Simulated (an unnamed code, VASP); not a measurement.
## SnS2 (Berndtite-2T): VASP beside the unnamed code

Aim: how closely do two programs agree when they are given the same cell, functional and k mesh? The cell is taken from a series of runs on this material, whose earlier steps may have relaxed, scaled, displaced or heated it; both programs get it as it stands.

Main program and level: unnamed code; plane waves, with VASP 6.6.1 beside it; PBE with D3(BJ).

## Step 1: The starting structure

Symmetry: P-3m1, No. 164, trigonal system. The conventional cell has a = 3.662 Å, b = 3.662 Å, c = 5.981 Å, α = 90.00°, β = 90.00°, γ = 120.00°. Nearest to S lie 3 Sn at 2.58 Å. Nearest to Sn lie 6 S at 2.58 Å. Farther neighbours and most contacts between anions are not listed.

## Step 2: VASP: zone-centre phonons, PBE with D3(BJ)

Second derivatives magnify differences that forces hide, and they need a tight electronic threshold.

Lines of VASP's logs that name or quote its potential files are left out.

File INCAR:

```
SYSTEM = SnS2
PREC = Accurate
ENCUT = 500
EDIFF = 1E-08
NELM = 120
ISMEAR = 0
SIGMA = 0.01
LREAL = .FALSE.
ALGO = Normal
GGA = PE
IVDW = 12
NBANDS = 19
LORBIT = 11
LWAVE = .FALSE.
LCHARG = .FALSE.
ISIF = 2
IBRION = 6
NFREE = 2
POTIM = 0.015
NSW = 1
LASPH = .TRUE.
GGA_COMPAT = .FALSE.
EFERMI = MIDGAP
KPAR = 2
```

File POSCAR:

```
SnS2
1.0
    3.6620217931      0.0000000000      0.0000000000
   -1.8310108965      3.1714039020      0.0000000000
    0.0000000000      0.0000000000      5.9808483281
S Sn
2 1
Direct
    0.3333333333      0.6666666667      0.2482689317
    0.6666666667      0.3333333333      0.7517310683
    0.0000000000      0.0000000000      0.0000000000
```

File KPOINTS:

```
Automatic mesh
0
Gamma
12 12 8
0 0 0
```

The projector-augmented-wave data sets are S and Sn_d (PBE family, release 64).

On the command line:

```console
> mpirun -np 2 vasp_std
```

Numbers of over 12 decimals in the logs are rounded to 6 here.

The log of the run:

```text
[banner, memory and clock lines left out]
running    2 mpi-ranks, on    1 nodes
 distrk:  each k-point on    1 cores,    2 groups
 distr:  one band on    1 cores,    1 groups

 POSCAR found type information on POSCAR S Sn
 POSCAR found :  2 types and       3 ions
 LDA part: xc-table for (Slater+PW92), standard interpolation
 POSCAR, INCAR and KPOINTS ok, starting setup
 FFT: planning ... GRIDC
 FFT: planning ... GRID_SOFT
 FFT: planning ... GRID
 WAVECAR not read
 entering main loop
       N       E                     dE             d eps       ncg     rms          rms(c)
DAV:   1     0.207684414435E+03    0.20768E+03   -0.12241E+04  5078   0.158E+03
DAV:   2     0.104496756065E+02   -0.19723E+03   -0.19052E+03  5341   0.397E+02
DAV:   3    -0.128126608984E+02   -0.23262E+02   -0.22691E+02  6096   0.120E+02
DAV:   4    -0.136550155662E+02   -0.84235E+00   -0.84045E+00  6107   0.240E+01
DAV:   5    -0.136787416604E+02   -0.23726E-01   -0.23723E-01  7250   0.407E+00    0.855E+00
DAV:   6    -0.132000155121E+02    0.47873E+00   -0.10339E+00  7555   0.111E+01    0.619E+00
DAV:   7    -0.131769973851E+02    0.23018E-01   -0.28908E-01  6053   0.343E+00    0.206E+00
DAV:   8    -0.131765526958E+02    0.44469E-03   -0.27171E-02  6653   0.162E+00    0.643E-01
DAV:   9    -0.131769495194E+02   -0.39682E-03   -0.28547E-03  5861   0.412E-01    0.161E-01
DAV:  10    -0.131769432936E+02    0.62259E-05   -0.37160E-04  6474   0.135E-01    0.754E-02
DAV:  11    -0.131769966916E+02   -0.53398E-04   -0.82627E-05  5398   0.569E-02    0.249E-02
DAV:  12    -0.131769961531E+02    0.53848E-06   -0.35742E-06  6631   0.133E-02    0.158E-02
DAV:  13    -0.131769981206E+02   -0.19674E-05   -0.39793E-06  5416   0.143E-02    0.606E-03
DAV:  14    -0.131769981232E+02   -0.26207E-08   -0.11886E-07  6361   0.240E-03    0.143E-03
DAV:  15    -0.131769981032E+02    0.19997E-07   -0.22970E-08  4758   0.126E-03    0.704E-04
DAV:  16    -0.131769981065E+02   -0.33001E-08   -0.72050E-09  4618   0.572E-04
   1 F= -.14134056E+02 E0= -.14134056E+02  d E =0.000000E+00
[... from here on, the cycles between the ionic steps are left out ...]
   2 F= -.14133619E+02 E0= -.14133619E+02  d E =0.000000E+00
   3 F= -.14133619E+02 E0= -.14133619E+02  d E =0.000000E+00
   4 F= -.14132832E+02 E0= -.14132832E+02  d E =0.000000E+00
   5 F= -.14133062E+02 E0= -.14133062E+02  d E =0.000000E+00
   6 F= -.14133366E+02 E0= -.14133366E+02  d E =0.000000E+00
   7 F= -.14133366E+02 E0= -.14133366E+02  d E =0.000000E+00
   8 F= -.14132105E+02 E0= -.14132105E+02  d E =0.000000E+00
 Finite differences progress:
  Degree of freedom:   4/  4
  Displacement:        1/  2
  Total:               7/  8
 bond charge predicted
       N       E                     dE             d eps       ncg     rms          rms(c)
DAV:   1    -0.131631561790E+02    0.11888E-01   -0.43384E+00  6502   0.119E+01    0.590E-01
DAV:   2    -0.131750960313E+02   -0.11940E-01   -0.14110E-01  7288   0.269E+00    0.241E-01
DAV:   3    -0.131751701725E+02   -0.74141E-04   -0.31726E-03  6015   0.470E-01    0.104E-01
DAV:   4    -0.131750836994E+02    0.86473E-04   -0.20605E-04  7342   0.106E-01    0.627E-02
DAV:   5    -0.131750416225E+02    0.42077E-04   -0.12377E-04  5787   0.824E-02    0.375E-02
DAV:   6    -0.131750437854E+02   -0.21629E-05   -0.24953E-05  6720   0.362E-02    0.306E-02
DAV:   7    -0.131750444265E+02   -0.64117E-06   -0.67922E-06  5413   0.152E-02    0.283E-03
DAV:   8    -0.131750446149E+02   -0.18838E-06   -0.60039E-07  5948   0.642E-03    0.648E-03
DAV:   9    -0.131750446231E+02   -0.81750E-08   -0.37696E-08  5952   0.139E-03
   9 F= -.14132105E+02 E0= -.14132105E+02  d E =0.000000E+00
 Finite differences progress:
  Degree of freedom:   4/  4
  Displacement:        2/  2
  Total:               8/  8
```

Hardware: 2 MPI ranks of Intel Xeon Platinum 8488C (Sapphire Rapids), shared host.

From OUTCAR (step 2):

```text
ion  position               nearest neighbor table
   1  0.333  0.667  0.248-   3 2.58   3 2.58   3 2.58
   2  0.667  0.333  0.752-   3 2.58   3 2.58   3 2.58
   3  0.000  0.000  0.000-   1 2.58   2 2.58   1 2.58   2 2.58   2 2.58   1 2.58

  LATTYP: Found a hexagonal cell.
 ALAT       =     3.6620217931
 C/A-ratio  =     1.6332093761

 Subroutine GETGRP returns: Found 12 space group operations
 (whereof 12 operations were pure point group operations)

The static configuration has the point symmetry D_3d.

 Found    131 irreducible k-points:

   k-points           NKPTS =    131   k-points in BZ     NKDIM =    131   number of bands    NBANDS=     19

   dimension x,y,z NGX =    28 NGY =   28 NGZ =   48
   dimension x,y,z NGXF=    56 NGYF=   56 NGZF=   96

   ENCUT  =  500.0 eV  36.75 Ry    6.06 a.u.   6.68  6.68 10.90*2*pi/ulx,y,z

   NELECT =      26.0000    total number of electrons

 k-points in reciprocal lattice and weights: Automatic mesh
   0.00000000  0.00000000  0.00000000       0.001
   0.08333333  0.00000000  0.00000000       0.005
   0.16666667  0.00000000  0.00000000       0.005
   0.25000000  0.00000000  0.00000000       0.005
   0.33333333  0.00000000  0.00000000       0.005
   0.41666667  0.00000000  0.00000000       0.005
   0.50000000  0.00000000  0.00000000       0.003
   0.08333333  0.08333333  0.00000000       0.005
   0.16666667  0.08333333  0.00000000       0.010
[...]
0.33333333  0.25000000  0.50000000       0.010
   0.33333333  0.33333333  0.50000000       0.002

 Edisp (eV)   -0.95706

 average (electrostatic) potential at core
       1 -85.9750       2 -86.0606       3-102.0658

 E-fermi :   5.1077

 k-point     1 :       0.0000    0.0000    0.0000
  band No.  band energies     occupation
    ...
      9       3.8191      2.00000
     10       3.8191      2.00000
     11       4.1261      2.00000
     12       4.1261      2.00000
     13       4.3560      2.00000
     14       6.3169      0.00000
     15       8.1196      0.00000
     16       9.8567      0.00000
     17       9.8567      0.00000
     18      13.2827      0.00000
    ...

 k-point     2 :       0.0833    0.0000    0.0000
  band No.  band energies     occupation
    ...
      9       3.1319      2.00000
     10       3.5455      2.00000
     11       3.8302      2.00000
     12       4.2536      2.00000
     13       4.3694      2.00000
     14       6.7628      0.00000
     15       8.5170      0.00000
     16       9.6463      0.00000
     17      10.0023      0.00000
     18      13.2882      0.00000
    ...

 k-point     3 :       0.1667    0.0000    0.0000
  band No.  band energies     occupation
    ...
      9       2.0131      2.00000
     10       3.0934      2.00000
     11       3.0975      2.00000
     12       4.3254      2.00000
     13       4.3332      2.00000
     14       7.2395      0.00000
     15       8.9052      0.00000
     16       9.9014      0.00000
     17      10.3263      0.00000
     18      12.3467      0.00000
    ...

 Edisp (eV)   -0.95706

  Total      -0.05787    -0.05787    -0.34313    -0.00000    -0.00000     0.00000
  in kB      -1.33485    -1.33485    -7.91473    -0.00000    -0.00000     0.00000
  external pressure =       -3.53 kB  Pullay stress =        0.00 kB

  energy-cutoff  :      500.00
  volume of cell :       69.46
      direct lattice vectors                 reciprocal lattice vectors
     3.662021793  0.000000000  0.000000000     0.273073197  0.157658884  0.000000000
    -1.831010897  3.171403902  0.000000000     0.000000000  0.315317768  0.000000000
     0.000000000  0.000000000  5.980848328     0.000000000  0.000000000  0.167200361

 POSITION                                       TOTAL-FORCE (eV/Angst)
 -----------------------------------------------------------------------------------
     -0.00000      2.11427      1.48486        -0.000000      0.000000     -0.136559
      1.83101      1.05713      4.49599         0.000000     -0.000000     -0.123531
      0.00000      0.00000     -0.01500        -0.000000      0.000000      0.260090
 -----------------------------------------------------------------------------------
    total drift:                                0.000000      0.000000     -0.000070

  FREE ENERGIE OF THE ION-ELECTRON SYSTEM (eV)
  ---------------------------------------------------
  free  energy   TOTEN  =       -14.1321047270 eV

  energy  without entropy=      -14.1321047270  energy(sigma->0) =      -14.13210473

 Eigenvectors and eigenvalues of the dynamical matrix
 ----------------------------------------------------

   1 f  =   10.088596 THz    63.388520 2PiTHz  336.519348 cm-1    41.723063 meV
             X         Y         Z           dx          dy          dz
     -0.000000  2.114269  1.484859     0.000000    0.000000    0.569757
      1.831011  1.057135  4.495990     0.000000    0.000000    0.569757
      0.000000  0.000000  0.000000    -0.000000   -0.000000   -0.592246

   2 f  =    9.174169 THz    57.643003 2PiTHz  306.017335 cm-1    37.941297 meV
             X         Y         Z           dx          dy          dz
     -0.000000  2.114269  1.484859    -0.000000   -0.000000   -0.707107
      1.831011  1.057135  4.495990     0.000000   -0.000000    0.707107
      0.000000  0.000000  0.000000    -0.000000    0.000000   -0.000000

   3 f  =    5.991662 THz    37.646726 2PiTHz  199.860347 cm-1    24.779514 meV
             X         Y         Z           dx          dy          dz
     -0.000000  2.114269  1.484859    -0.631109   -0.318906    0.000000
      1.831011  1.057135  4.495990     0.631109    0.318906   -0.000000
      0.000000  0.000000  0.000000    -0.000000   -0.000000    0.000000

   4 f  =    5.991662 THz    37.646726 2PiTHz  199.860347 cm-1    24.779514 meV
             X         Y         Z           dx          dy          dz
     -0.000000  2.114269  1.484859     0.318906   -0.631109   -0.000000
      1.831011  1.057135  4.495990    -0.318906    0.631109    0.000000
      0.000000  0.000000  0.000000    -0.000000   -0.000000    0.000000

   5 f  =    5.981503 THz    37.582890 2PiTHz  199.521452 cm-1    24.737496 meV
             X         Y         Z           dx          dy          dz
     -0.000000  2.114269  1.484859    -0.508175   -0.256792   -0.000000
      1.831011  1.057135  4.495990    -0.508175   -0.256792    0.000000
      0.000000  0.000000  0.000000     0.529250    0.267442   -0.000000

   6 f  =    5.981503 THz    37.582890 2PiTHz  199.521452 cm-1    24.737496 meV
             X         Y         Z           dx          dy          dz
     -0.000000  2.114269  1.484859    -0.256792    0.508175   -0.000000
      1.831011  1.057135  4.495990    -0.256792    0.508175    0.000000
      0.000000  0.000000  0.000000     0.267442   -0.529250    0.000000

   7 f/i=    0.000042 THz     0.000263 2PiTHz    0.001396 cm-1     0.000173 meV
             X         Y         Z           dx          dy          dz
     -0.000000  2.114269  1.484859     0.000000   -0.000000    0.418781
      1.831011  1.057135  4.495990     0.000000   -0.000000    0.418781
      0.000000  0.000000  0.000000     0.000000   -0.000000    0.805757

   8 f/i=    0.005516 THz     0.034656 2PiTHz    0.183986 cm-1     0.022811 meV
             X         Y         Z           dx          dy          dz
     -0.000000  2.114269  1.484859    -0.155931   -0.389232   -0.000000
      1.831011  1.057135  4.495990    -0.155931   -0.389232   -0.000000
      0.000000  0.000000  0.000000    -0.299442   -0.747464   -0.000000

   9 f/i=    0.005516 THz     0.034656 2PiTHz    0.183986 cm-1     0.022811 meV
             X         Y         Z           dx          dy          dz
     -0.000000  2.114269  1.484859     0.389232   -0.155931   -0.000000
      1.831011  1.057135  4.495990     0.389232   -0.155931   -0.000000
      0.000000  0.000000  0.000000     0.747464   -0.299442   -0.000000

 ELASTIC MODULI CONTR FROM IONIC RELAXATION (kBar)
 Direction    XX          YY          ZZ          XY          YZ          ZX
 --------------------------------------------------------------------------------
 XX        -176.0949   -170.4763   -406.5540     -0.0000     31.5133      0.0000
 YY        -170.4763   -176.0949   -406.5540     -0.0000    -31.5133     -0.0000
 ZZ        -406.5540   -406.5540   -953.8366     -0.0000     -0.0000      0.0000
 XY          -0.0000     -0.0000     -0.0000     -2.8093     -0.0000     31.5133
 YZ          31.5133    -31.5133     -0.0000     -0.0000   -353.4980     -0.0000
 ZX           0.0000     -0.0000      0.0000     31.5133     -0.0000   -353.4979
 --------------------------------------------------------------------------------

 total charge
# of ion       s       p       d       tot
------------------------------------------
    1        1.366   2.333   0.000   3.699
    2        1.366   2.333   0.000   3.699
    3        1.021   1.029  10.139  12.189
--------------------------------------------------
tot          3.754   5.694  10.139  19.587

[... 3 further parts left out ...]
```

Levels, forces or a CONTCAR printed for this step are those of its last displaced cell, not of the structure at rest.

[end of part 1 of 2]

[Lines on the potential files, build, host, timing and source positions are cut from VASP's logs without a mark.]

[Logs are printed without paths, hosts, clocks, repeated set-up lines and the standing remarks that a program may print on its own settings, such as how far it seeks lower states.]

[Hosts, paths, dates, database ids (printed as entryN), source tags and the programs' standing remarks are cut or masked in the printed files.]

[VASP runs that did not converge can be left out without a line of their own.]
